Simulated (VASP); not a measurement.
## GaN: band edges, masses and strain

The runs below take GaN at its given cell and follow the band edges through several levels. The start is a computed cell from the Materials Project.

Method: LDA; plane waves and PAW (Ga_d, N), in the first sound run; inputs show where later runs differ, in VASP 6.6.1.

Most raw output is cut from this account.

### 1. The structure

Symmetry: Fm-3m, No. 225, cubic system. Conventional cell: a = 4.270 Å, b = 4.270 Å, c = 4.270 Å, α = 90.00°, β = 90.00°, γ = 90.00°. Nearest to Ga lie 6 N at 2.14 Å. Nearest to N lie 6 Ga at 2.14 Å. Farther neighbours and most contacts between anions are not listed.

Structure file:

```cif
data_structure
_symmetry_space_group_name_H-M 'P 1'
_symmetry_Int_Tables_number 1
_cell_length_a 3.0197
_cell_length_b 3.0197
_cell_length_c 3.0197
_cell_angle_alpha 60.000
_cell_angle_beta 60.000
_cell_angle_gamma 60.000
_cell_volume 19.47
loop_
_atom_site_label
_atom_site_type_symbol
_atom_site_fract_x
_atom_site_fract_y
_atom_site_fract_z
_atom_site_occupancy
Ga1 Ga 0.00000 0.00000 0.00000 1
N2 N 0.50000 0.50000 0.50000 1
```

### 2. Relaxation of the atoms

The cell is kept as given; the atoms are relaxed first, so that no residual force shifts the band edges.

The input, INCAR:

```
SYSTEM = GaN
PREC = Accurate
ENCUT = 520
EDIFF = 1E-06
NELM = 100
ISMEAR = 0
SIGMA = 0.02
LREAL = .FALSE.
ALGO = Normal
GGA = CA
NBANDS = 15
LORBIT = 11
LWAVE = .FALSE.
LCHARG = .FALSE.
KPAR = 4
IBRION = 2
NSW = 40
ISIF = 2
EDIFFG = -0.005
```

The input, POSCAR:

```
GaN
1.0
    0.0000000000      2.1352350000      2.1352350000
    2.1352350000      0.0000000000      2.1352350000
    2.1352350000      2.1352350000      0.0000000000
Ga N
1 1
Direct
    0.0000000000      0.0000000000      0.0000000000
    0.5000000000      0.5000000000      0.5000000000
```

The input, KPOINTS:

```
Automatic mesh
0
Gamma
12 12 12
0 0 0
```

Potentials, in the order of the species: Ga_d and N (LDA family, release 64).

Launch:

```sh
$ mpirun -np 4 vasp_std
```

Wall time 3.2 s (4 MPI ranks of Intel Xeon Platinum 8488C (Sapphire Rapids), shared host); peak memory 0.52 GiB; 9.9 s of CPU time.

The gap is read on the k-mesh alone, so it is an upper bound where the band edges lie off the mesh. The run keeps the 48 symmetry operations of its start, so it cannot find a distortion of lower symmetry.

The forces vanish from the start, and no atom moves.

Numbers from this step:

```
SCF cycles                     : 12
electrons                      : 18
bands                          : 15
irreducible k-points           : 72
symmetry operations            : 48
free energy (TOTEN)            : -13.04 eV
Fermi energy                   : 7.397 eV
pressure                       : -12.56 GPa
metallic                       : no
valence top at k               : -0.1667, 0.1667, 0
conduction bottom at k         : 0.5, 0.5, 0
least direct gap at k          : 0, 0, 0
gap on the k-mesh              : 0.2154 eV
least direct gap on the k-mesh : 2.447 eV
```

### 3. Bands on a dense mesh

A dense even mesh and a path are solved together, since either alone can miss a band edge.

INCAR: that of step 2 with these lines changed.

```diff
@@ -10,3 +10,3 @@
 GGA = CA
-NBANDS = 15
+NBANDS = 21
 LORBIT = 11
@@ -15,5 +15,2 @@
 KPAR = 4
-IBRION = 2
-NSW = 40
 ISIF = 2
-EDIFFG = -0.005
```

POSCAR is that of step 2.

The input, KPOINTS:

```
Automatic mesh
0
Gamma
16 16 16
0 0 0
```

The input, KPOINTS_OPT:

```
Line mode
24
Line-mode
Reciprocal
  0.00000000   0.00000000   0.00000000 GAMMA
  0.50000000   0.00000000   0.50000000 X

  0.50000000   0.00000000   0.50000000 X
  0.50000000   0.25000000   0.75000000 W

  0.50000000   0.25000000   0.75000000 W
  0.37500000   0.37500000   0.75000000 K

  0.37500000   0.37500000   0.75000000 K
  0.00000000   0.00000000   0.00000000 GAMMA

  0.00000000   0.00000000   0.00000000 GAMMA
  0.50000000   0.50000000   0.50000000 L

  0.50000000   0.50000000   0.50000000 L
  0.62500000   0.25000000   0.62500000 U

  0.62500000   0.25000000   0.62500000 U
  0.50000000   0.25000000   0.75000000 W

  0.50000000   0.25000000   0.75000000 W
  0.50000000   0.50000000   0.50000000 L

  0.50000000   0.50000000   0.50000000 L
  0.37500000   0.37500000   0.75000000 K

  0.62500000   0.25000000   0.62500000 U
  0.50000000   0.00000000   0.50000000 X
```

Launch:

```sh
$ mpirun -np 4 vasp_std
```

Elapsed: 12 s, on 4 MPI ranks; peak memory 0.78 GiB.

Numbers from this step:

| Item | Value |
| --- | --- |
| bands | 21 |
| irreducible k-points | 145 |
| Fermi energy | 7.411 eV |
| pressure | -12.47 GPa |
| least gap on mesh and path | 0.2124 eV |
| least direct gap on mesh and path | 2.447 eV |
| valence top at k | 0.1793, 0.1793, 0.3587 |

The electronic bands at the labelled points (eV, zero at the valence-band top; v1 is the highest filled band, c1 the lowest empty one):

```tsv
point	v3	v2	v1	c1	c2
Γ	-0.51	-0.51	-0.51	1.94	14.46
0.48 of the way	-3.59	-1.69	-1.69	4.43	8.65
X	-6.95	-2.97	-2.97	0.21	7.72
0.48 of the way	-6.51	-3.98	-3.67	2.19	8.49
W	-5.22	-5.22	-4.66	4.73	9.44
0.48 of the way	-5.79	-5.49	-3.29	3.92	8.95
K	-6.01	-5.71	-2.08	2.83	8.69
0.48 of the way	-5.14	-2.56	-0.03	6.06	7.75
Γ	-0.51	-0.51	-0.51	1.94	14.46
0.48 of the way	-4.52	-0.39	-0.39	4.51	9.37
L	-8.19	-0.18	-0.18	4.52	8.71
0.48 of the way	-7.66	-2.55	-0.91	5.10	6.97
U	-6.01	-5.71	-2.08	2.83	8.69
0.48 of the way	-5.82	-5.53	-3.13	3.79	8.91
W	-5.22	-5.22	-4.66	4.73	9.44
0.52 of the way	-7.48	-2.88	-1.47	5.50	6.70
L	-8.19	-0.18	-0.18	4.52	8.71
0.52 of the way	-7.56	-2.86	-1.01	4.88	7.19
K	-6.01	-5.71	-2.08	2.83	8.69
jump to U	-6.01	-5.71	-2.08	2.83	8.69
0.48 of the way	-6.69	-4.21	-2.71	1.35	8.18
X	-6.95	-2.97	-2.97	0.21	7.72
```

Of the projections kept (Ga, N), the largest for each band there; the rest of the weight can lie on other orbitals:

```tsv
point	v3	v2	v1	c1	c2
Γ	N 0.88	N 0.88	N 0.88	N 0.52	Ga 1.00
X	N 0.52	N 0.70	N 0.70	Ga 0.90	Ga 1.00
W	N 0.56	N 0.56	Ga 0.65	Ga 0.54	Ga 0.88
K	N 0.53	Ga 0.61	N 0.71	Ga 0.79	N 0.55
Γ	N 0.88	N 0.88	N 0.88	N 0.52	Ga 1.00
L	Ga 0.69	N 0.83	N 0.83	Ga 0.62	Ga 1.00
```

At -12.5 GPa the cell is away from the equilibrium volume of this level: left free, it would shrink.

### 4. Effective masses

Masses follow from the curvature at each edge; two step lengths test the parabola and the numerical noise.

The input, INCAR:

```
SYSTEM = GaN
PREC = Accurate
ENCUT = 520
EDIFF = 1E-08
NELM = 100
ISMEAR = 0
SIGMA = 0.02
LREAL = .FALSE.
ALGO = Normal
GGA = CA
NBANDS = 15
LORBIT = 11
LWAVE = .FALSE.
LCHARG = .FALSE.
KPAR = 4
```

POSCAR is that of step 3.

The input, KPOINTS:

```
Automatic mesh
0
Gamma
12 12 12
0 0 0
```

The input, KPOINTS_OPT:

```
points round the band edges
26
Reciprocal
  0.1793478300   0.1793478300   0.3586956500 1
  0.5000000000   0.5000000000   0.0000000000 1
  0.1793478300   0.1766291644   0.3559769844 1
  0.1793478300   0.1820664956   0.3614143156 1
  0.1766291644   0.1793478300   0.3559769844 1
  0.1820664956   0.1793478300   0.3614143156 1
  0.1766291644   0.1766291644   0.3586956500 1
  0.1820664956   0.1820664956   0.3586956500 1
  0.1793478300   0.1691528339   0.3485006539 1
  0.1793478300   0.1895428261   0.3688906461 1
  0.1691528339   0.1793478300   0.3485006539 1
  0.1895428261   0.1793478300   0.3688906461 1
  0.1691528339   0.1691528339   0.3586956500 1
  0.1895428261   0.1895428261   0.3586956500 1
  0.5000000000   0.4972813344  -0.0027186656 1
  0.5000000000   0.5027186656   0.0027186656 1
  0.4972813344   0.5000000000  -0.0027186656 1
  0.5027186656   0.5000000000   0.0027186656 1
  0.4972813344   0.4972813344   0.0000000000 1
  0.5027186656   0.5027186656   0.0000000000 1
  0.5000000000   0.4898050039  -0.0101949961 1
  0.5000000000   0.5101949961   0.0101949961 1
  0.4898050039   0.5000000000  -0.0101949961 1
  0.5101949961   0.5000000000   0.0101949961 1
  0.4898050039   0.4898050039   0.0000000000 1
  0.5101949961   0.5101949961   0.0000000000 1
```

Launch:

```sh
$ mpirun -np 4 vasp_std
```

Elapsed: 4.2 s, on 4 MPI ranks; peak memory 0.57 GiB; 14 s of CPU time.

Numbers from this step:

```
SCF cycles           : 14
bands                : 15
irreducible k-points : 72
Fermi energy         : 7.397 eV
pressure             : -12.57 GPa
```

Central differences; holes have negative curvature. Effective masses along the Cartesian axes:

```tsv
edge	band from the gap	direction	step (Å⁻¹)	mass (electron masses)
VBM	-1	x	0.008	-0.4446
VBM	-1	y	0.008	-0.4446
VBM	-1	z	0.008	-4.76
VBM	-1	x	0.03	-0.4449
VBM	-1	y	0.03	-0.4449
VBM	-1	z	0.03	-4.756
CBM	1	x	0.008	0.1653
CBM	1	y	0.008	0.1653
CBM	1	z	0.008	0.4554
CBM	1	x	0.03	0.166
CBM	1	y	0.03	0.166
CBM	1	z	0.03	0.4556
```

The run ends at a pressure of -12.57 GPa.

### 5. Bands with spin-orbit coupling

This step: LDA, spin-orbit coupling; plane waves and PAW (Ga_d, N) (VASP 6.6.1).

Spin-orbit coupling can split and shift the band edges, more so for heavy elements, so the bands are solved again with spinors.

The input, INCAR:

```
SYSTEM = GaN
PREC = Accurate
ENCUT = 520
EDIFF = 1E-06
NELM = 100
ISMEAR = 0
SIGMA = 0.02
LREAL = .FALSE.
ALGO = Normal
GGA = CA
LNONCOLLINEAR = .TRUE.
MAGMOM = 0 0 0 0 0 0
NBANDS = 30
GGA_COMPAT = .FALSE.
LASPH = .TRUE.
LSORBIT = .TRUE.
LORBIT = 11
LWAVE = .FALSE.
LCHARG = .FALSE.
KPAR = 4
ISIF = 2
```

POSCAR is that of step 4.

KPOINTS is that of step 4.

The input, KPOINTS_OPT:

```
Line mode
16
Line-mode
Reciprocal
  0.00000000   0.00000000   0.00000000 GAMMA
  0.50000000   0.00000000   0.50000000 X

  0.50000000   0.00000000   0.50000000 X
  0.50000000   0.25000000   0.75000000 W

  0.50000000   0.25000000   0.75000000 W
  0.37500000   0.37500000   0.75000000 K

  0.37500000   0.37500000   0.75000000 K
  0.00000000   0.00000000   0.00000000 GAMMA

  0.00000000   0.00000000   0.00000000 GAMMA
  0.50000000   0.50000000   0.50000000 L

  0.50000000   0.50000000   0.50000000 L
  0.62500000   0.25000000   0.62500000 U

  0.62500000   0.25000000   0.62500000 U
  0.50000000   0.25000000   0.75000000 W

  0.50000000   0.25000000   0.75000000 W
  0.50000000   0.50000000   0.50000000 L

  0.50000000   0.50000000   0.50000000 L
  0.37500000   0.37500000   0.75000000 K

  0.62500000   0.25000000   0.62500000 U
  0.50000000   0.00000000   0.50000000 X
```

Launch:

```sh
$ mpirun -np 4 vasp_ncl
```

Run time: 29 s. Hardware: 4 MPI ranks; peak memory 0.98 GiB; 1.9 min of CPU time.

LASPH is switched on together with spin-orbit coupling, so the change from the scalar run holds both.

Numbers from this step:

```yaml
scf_cycles: 12
bands: 30
pressure: -12.60 GPa
least_gap_on_mesh_and_path: 0.2107 eV
least_direct_gap_on_mesh_and_path: 2.430 eV
valence_top_at_k: 0.175, 0.175, 0.35
```

The spin moment in the PAW sphere vanishes on all atoms.

On-site spin-orbit energy by atom:

```tsv
atom	on-site spin-orbit energy (eV)
Ga1	-0.0099
N2	-0.0001
```

Electronic bands along the path, in eV, zero at the valence-band top; v1 is the highest filled band, c1 the lowest empty one:

```tsv
point	v4	v3	v2	v1	c1	c2	c3	c4
Γ	-0.49	-0.49	-0.49	-0.49	1.94	1.94	14.45	14.45
0.47 of the way	-1.67	-1.67	-1.62	-1.62	4.51	4.51	8.63	8.63
X	-3.00	-3.00	-2.95	-2.95	0.21	0.21	7.72	7.72
0.47 of the way	-3.95	-3.95	-3.64	-3.64	2.12	2.12	8.46	8.46
W	-5.20	-5.20	-4.66	-4.66	4.72	4.72	9.42	9.42
0.47 of the way	-5.48	-5.48	-3.33	-3.33	3.95	3.95	8.96	8.96
K	-5.71	-5.71	-2.08	-2.08	2.83	2.83	8.69	8.69
0.47 of the way	-2.65	-2.65	-0.04	-0.04	6.15	6.15	7.60	7.60
Γ	-0.49	-0.49	-0.49	-0.49	1.94	1.94	14.45	14.45
0.47 of the way	-0.40	-0.40	-0.39	-0.39	4.46	4.46	9.43	9.43
L	-0.18	-0.18	-0.18	-0.18	4.52	4.52	8.59	8.59
0.47 of the way	-2.46	-2.46	-0.88	-0.88	5.15	5.15	6.92	6.92
U	-5.71	-5.71	-2.08	-2.08	2.83	2.83	8.69	8.69
0.47 of the way	-5.54	-5.54	-3.10	-3.10	3.75	3.75	8.89	8.89
W	-5.20	-5.20	-4.66	-4.66	4.72	4.72	9.42	9.42
0.47 of the way	-3.27	-3.27	-1.79	-1.79	5.29	5.29	7.01	7.01
L	-0.18	-0.18	-0.18	-0.18	4.52	4.52	8.59	8.59
0.47 of the way	-2.46	-2.46	-0.88	-0.88	5.15	5.15	6.92	6.92
K	-5.71	-5.71	-2.08	-2.08	2.83	2.83	8.69	8.69
jump to U	-5.71	-5.71	-2.08	-2.08	2.83	2.83	8.69	8.69
0.47 of the way	-4.26	-4.26	-2.70	-2.70	1.38	1.38	8.20	8.20
X	-3.00	-3.00	-2.95	-2.95	0.21	0.21	7.72	7.72
```

Of the projections kept (Ga, N), the largest for each band there; the rest of the weight can lie on other orbitals:

```tsv
point	v4	v3	v2	v1	c1	c2	c3	c4
Γ	N 0.88	N 0.88	N 0.88	N 0.88	N 0.52	N 0.52	Ga 1.00	Ga 1.00
X	N 0.70	N 0.70	N 0.70	N 0.70	Ga 0.90	Ga 0.90	Ga 1.00	Ga 1.00
W	N 0.56	N 0.56	Ga 0.65	Ga 0.65	Ga 0.54	Ga 0.54	Ga 0.87	Ga 0.87
K	Ga 0.61	Ga 0.61	N 0.71	N 0.71	Ga 0.79	Ga 0.79	N 0.55	N 0.55
Γ	N 0.88	N 0.88	N 0.88	N 0.88	N 0.52	N 0.52	Ga 1.00	Ga 1.00
L	N 0.83	N 0.83	N 0.83	N 0.83	Ga 0.62	Ga 0.62	Ga 1.00	Ga 1.00
```

### 6. Effective masses with spin-orbit coupling

The masses are taken again with the coupling, at the edges of the step before.

INCAR: that of step 5 with these lines changed.

```diff
@@ -3,3 +3,3 @@
 ENCUT = 520
-EDIFF = 1E-06
+EDIFF = 1E-08
 NELM = 100
@@ -20,2 +20 @@
 KPAR = 4
-ISIF = 2
```

POSCAR is that of step 5.

KPOINTS is that of step 5.

The input, KPOINTS_OPT:

```
points round the band edges
26
Reciprocal
  0.1750000000   0.1750000000   0.3500000000 1
  0.5000000000   0.5000000000   0.0000000000 1
  0.1750000000   0.1722813344   0.3472813344 1
  0.1750000000   0.1777186656   0.3527186656 1
  0.1722813344   0.1750000000   0.3472813344 1
  0.1777186656   0.1750000000   0.3527186656 1
  0.1722813344   0.1722813344   0.3500000000 1
  0.1777186656   0.1777186656   0.3500000000 1
  0.1750000000   0.1648050039   0.3398050039 1
  0.1750000000   0.1851949961   0.3601949961 1
  0.1648050039   0.1750000000   0.3398050039 1
  0.1851949961   0.1750000000   0.3601949961 1
  0.1648050039   0.1648050039   0.3500000000 1
  0.1851949961   0.1851949961   0.3500000000 1
  0.5000000000   0.4972813344  -0.0027186656 1
  0.5000000000   0.5027186656   0.0027186656 1
  0.4972813344   0.5000000000  -0.0027186656 1
  0.5027186656   0.5000000000   0.0027186656 1
  0.4972813344   0.4972813344   0.0000000000 1
  0.5027186656   0.5027186656   0.0000000000 1
  0.5000000000   0.4898050039  -0.0101949961 1
  0.5000000000   0.5101949961   0.0101949961 1
  0.4898050039   0.5000000000  -0.0101949961 1
  0.5101949961   0.5000000000   0.0101949961 1
  0.4898050039   0.4898050039   0.0000000000 1
  0.5101949961   0.5101949961   0.0000000000 1
```

Launch:

```sh
$ mpirun -np 4 vasp_ncl
```

Elapsed: 25 s, on 4 MPI ranks; peak memory 0.99 GiB.

Numbers from this step:

```
SCF cycles : 20
pressure   : -12.55 GPa
```

The spin moment in the PAW sphere vanishes on all atoms.

On-site spin-orbit energy by atom:

```tsv
atom	on-site spin-orbit energy (eV)
Ga1	-0.0099
N2	-0.0001
```

Central differences; holes have negative curvature. Effective masses along the Cartesian axes:

```tsv
edge	band from the gap	direction	step (Å⁻¹)	mass (electron masses)
VBM	-1	x	0.008	-0.4506
VBM	-2	x	0.008	-0.4506
VBM	-1	y	0.008	-0.4506
VBM	-2	y	0.008	-0.4506
VBM	-1	z	0.008	-4.214
VBM	-2	z	0.008	-4.214
VBM	-1	x	0.03	-0.4508
VBM	-2	x	0.03	-0.4508
VBM	-1	y	0.03	-0.4508
VBM	-2	y	0.03	-0.4508
VBM	-1	z	0.03	-4.211
VBM	-2	z	0.03	-4.211
CBM	1	x	0.008	0.1653
CBM	2	x	0.008	0.1653
CBM	1	y	0.008	0.1653
CBM	2	y	0.008	0.1653
CBM	1	z	0.008	0.4555
CBM	2	z	0.008	0.4555
CBM	1	x	0.03	0.166
CBM	2	x	0.03	0.166
CBM	1	y	0.03	0.166
CBM	2	y	0.03	0.166
CBM	1	z	0.03	0.4557
CBM	2	z	0.03	0.4557
```

### 7. Dielectric tensor, Born charges and zone-centre modes

This step: LDA; plane waves and PAW (Ga_d, N) (VASP 6.6.1).

Perturbation theory gives the screening, the Born charges and the zone-centre modes; it wants a tight threshold.

The input, INCAR:

```
SYSTEM = GaN
PREC = Accurate
ENCUT = 520
EDIFF = 1E-08
NELM = 100
ISMEAR = 0
SIGMA = 0.02
LREAL = .FALSE.
ALGO = Normal
GGA = CA
NBANDS = 15
LORBIT = 11
LWAVE = .FALSE.
LCHARG = .FALSE.
KPAR = 4
IBRION = 8
LEPSILON = .TRUE.
```

POSCAR is that of step 6.

The input, KPOINTS:

```
Automatic mesh
0
Gamma
16 16 16
0 0 0
```

Launch:

```sh
$ mpirun -np 4 vasp_std
```

The job ended after 99 s (4 MPI ranks; peak memory 1.6 GiB; 6.5 min of CPU time).

Energies printed during the response cycles are not total energies of the cell. The dielectric response converges more slowly with the mesh than energies do, so tensor and charges may still move on a finer one.

This step gave:

* bands: 15
* irreducible k-points: 145
* pressure of the cell: -12.57 GPa
* largest force of the cell: 0 eV/Å
* Fermi energy: 7.410 eV
* valence top at k: -0.1875, 0.1875, 0
* gap on the k-mesh: 0.2205 eV

Electronic dielectric tensor with local fields:

```
8.56 0.00 0.00
0.00 8.56 0.00
0.00 0.00 8.56
```

Ionic part of the static dielectric tensor:

```
95.62  0.00  0.00
 0.00 95.62  0.00
 0.00  0.00 95.62
```

Born effective charge (e), principal values of the symmetric part by kind of site:

```tsv
atom	atoms with these values	low	middle	high	mean
Ga1	1	3.61	3.61	3.61	3.61
N2	1	-3.61	-3.61	-3.61	-3.61
```

In full for Ga1:

```
3.61 0.00 0.00
0.00 3.61 0.00
0.00 0.00 3.61
```

Infrared lines, with heights relative to the strongest:

```tsv
position (cm⁻¹)	lines merged	squared mode dipole, relative
172	3	100
```

Transverse limit, no LO-TO splitting. The modes at Γ (shares of kinetic energy by element, %):

```tsv
mode	frequency (cm⁻¹)	symmetry	IR	Ga %	N %
1	-0.5	acoustic	1.1e-5	83	17
2	-0.5	acoustic	1.1e-5	83	17
3	-0.5	acoustic	1.1e-5	83	17
4	171.6	T1u	1.1	17	83
5	171.6	T1u	1.1	17	83
6	171.6	T1u	1.1	17	83
```

Displacements in mode 5 (171.6 cm⁻¹), the largest set to 1:
```
Ga1  0.00  0.00 -0.20
N2   0.00  0.00  1.00
```

### 8. Bands on the mesh of the strain series

The unstrained gap is taken on the mesh of the strained cells, so that mesh errors cancel.

The input, INCAR:

```
SYSTEM = GaN
PREC = Accurate
ENCUT = 520
EDIFF = 1E-06
NELM = 100
ISMEAR = 0
SIGMA = 0.02
LREAL = .FALSE.
ALGO = Normal
GGA = CA
NBANDS = 21
LORBIT = 11
LWAVE = .FALSE.
LCHARG = .FALSE.
KPAR = 4
ISIF = 2
```

POSCAR is that of step 7.

The input, KPOINTS:

```
Automatic mesh
0
Gamma
12 12 12
0 0 0
```

The input, KPOINTS_OPT:

```
Line mode
16
Line-mode
Reciprocal
  0.00000000   0.00000000   0.00000000 GAMMA
  0.50000000   0.00000000   0.50000000 X

  0.50000000   0.00000000   0.50000000 X
  0.50000000   0.25000000   0.75000000 W

  0.50000000   0.25000000   0.75000000 W
  0.37500000   0.37500000   0.75000000 K

  0.37500000   0.37500000   0.75000000 K
  0.00000000   0.00000000   0.00000000 GAMMA

  0.00000000   0.00000000   0.00000000 GAMMA
  0.50000000   0.50000000   0.50000000 L

  0.50000000   0.50000000   0.50000000 L
  0.62500000   0.25000000   0.62500000 U

  0.62500000   0.25000000   0.62500000 U
  0.50000000   0.25000000   0.75000000 W

  0.50000000   0.25000000   0.75000000 W
  0.50000000   0.50000000   0.50000000 L

  0.50000000   0.50000000   0.50000000 L
  0.37500000   0.37500000   0.75000000 K

  0.62500000   0.25000000   0.62500000 U
  0.50000000   0.00000000   0.50000000 X
```

Launch:

```sh
$ mpirun -np 4 vasp_std
```

The job ended after 7.6 s (4 MPI ranks; peak memory 0.61 GiB).

This step gave:

| Quantity | Value |
| --- | --- |
| SCF cycles | 12 |
| bands | 21 |
| irreducible k-points | 72 |
| Fermi energy | 7.425 eV |
| pressure | -12.49 GPa |
| least gap on mesh and path | 0.2112 eV |
| least direct gap on mesh and path | 2.447 eV |
| valence top at k | 0.175, 0.175, 0.35 |
| conduction bottom at k | 0.5, 0, 0.5 |

The electronic bands at the labelled points (eV, zero at the valence-band top; v1 is the highest filled band, c1 the lowest empty one):

```tsv
point	v3	v2	v1	c1	c2
Γ	-0.51	-0.51	-0.51	1.94	14.46
0.47 of the way	-3.51	-1.64	-1.64	4.51	8.64
X	-6.95	-2.97	-2.97	0.21	7.72
0.47 of the way	-6.53	-3.95	-3.64	2.12	8.46
W	-5.23	-5.23	-4.66	4.72	9.44
0.47 of the way	-5.78	-5.48	-3.33	3.95	8.96
K	-6.01	-5.71	-2.08	2.83	8.69
0.47 of the way	-5.23	-2.65	-0.04	6.15	7.61
Γ	-0.51	-0.51	-0.51	1.94	14.46
0.47 of the way	-4.40	-0.39	-0.39	4.47	9.44
L	-8.19	-0.18	-0.18	4.52	8.71
0.47 of the way	-7.69	-2.46	-0.88	5.15	6.92
U	-6.01	-5.71	-2.08	2.83	8.69
0.47 of the way	-5.83	-5.54	-3.10	3.75	8.90
W	-5.23	-5.23	-4.66	4.72	9.44
0.47 of the way	-7.30	-3.27	-1.79	5.30	7.01
L	-8.19	-0.18	-0.18	4.52	8.71
0.47 of the way	-7.69	-2.46	-0.88	5.15	6.92
K	-6.01	-5.71	-2.08	2.83	8.69
jump to U	-6.01	-5.71	-2.08	2.83	8.69
0.47 of the way	-6.68	-4.25	-2.70	1.38	8.20
X	-6.95	-2.97	-2.97	0.21	7.72
```

Of the projections kept (Ga, N), the largest for each band there; the rest of the weight can lie on other orbitals:

(Unchanged from step 3.)

On this path the gap is indirect, 0.21 eV, with the valence top between K and Γ and the conduction bottom at X. The least direct gap is 2.45 eV.

### 9. Strained cell, atoms relaxed, strain hydrostatic -0.5 %

Strain can move atoms inside the cell where symmetry leaves them free, so a relaxation comes before the gap is read.

INCAR: that of step 8 with these lines changed.

```diff
@@ -10,3 +10,3 @@
 GGA = CA
-NBANDS = 21
+NBANDS = 15
 LORBIT = 11
@@ -15,2 +15,5 @@
 KPAR = 4
+IBRION = 2
+NSW = 30
 ISIF = 2
+EDIFFG = -0.003
```

The input, POSCAR:

```
GaN
1.0
    0.0000000000      2.1245588250      2.1245588250
    2.1245588250      0.0000000000      2.1245588250
    2.1245588250      2.1245588250      0.0000000000
Ga N
1 1
Direct
    0.0000000000      0.0000000000      0.0000000000
    0.5000000000      0.5000000000      0.5000000000
```

KPOINTS is that of step 8.

Launch:

```sh
$ mpirun -np 4 vasp_std
```

It took 3.2 s on 4 MPI ranks; peak memory 0.52 GiB.

The forces vanish from the start, and no atom moves.

This step gave:

```yaml
bands: 15
free_energy_toten: -13.06 eV
fermi_energy: 7.673 eV
pressure: -9.653 GPa
valence_top_at_k: -0.1667, 0.1667, 0
conduction_bottom_at_k: 0.5, 0.5, 0
gap_on_the_k_mesh: 0.3082 eV
least_direct_gap_on_the_k_mesh: 2.632 eV
```

[end of part 1 of 2]

[Lines on the potential files, build, host, timing and source positions are cut from VASP's logs without a mark.]

[Logs are printed without paths, hosts, clocks, repeated set-up lines and the standing remarks that a program may print on its own settings, such as how far it seeks lower states.]

[Hosts, paths, dates, database ids (printed as entryN), source tags and the programs' standing remarks are cut or masked in the printed files.]

[In band tables of VASP the shares of atoms and orbitals are scaled to a sum of 1 inside the atoms' spheres.]
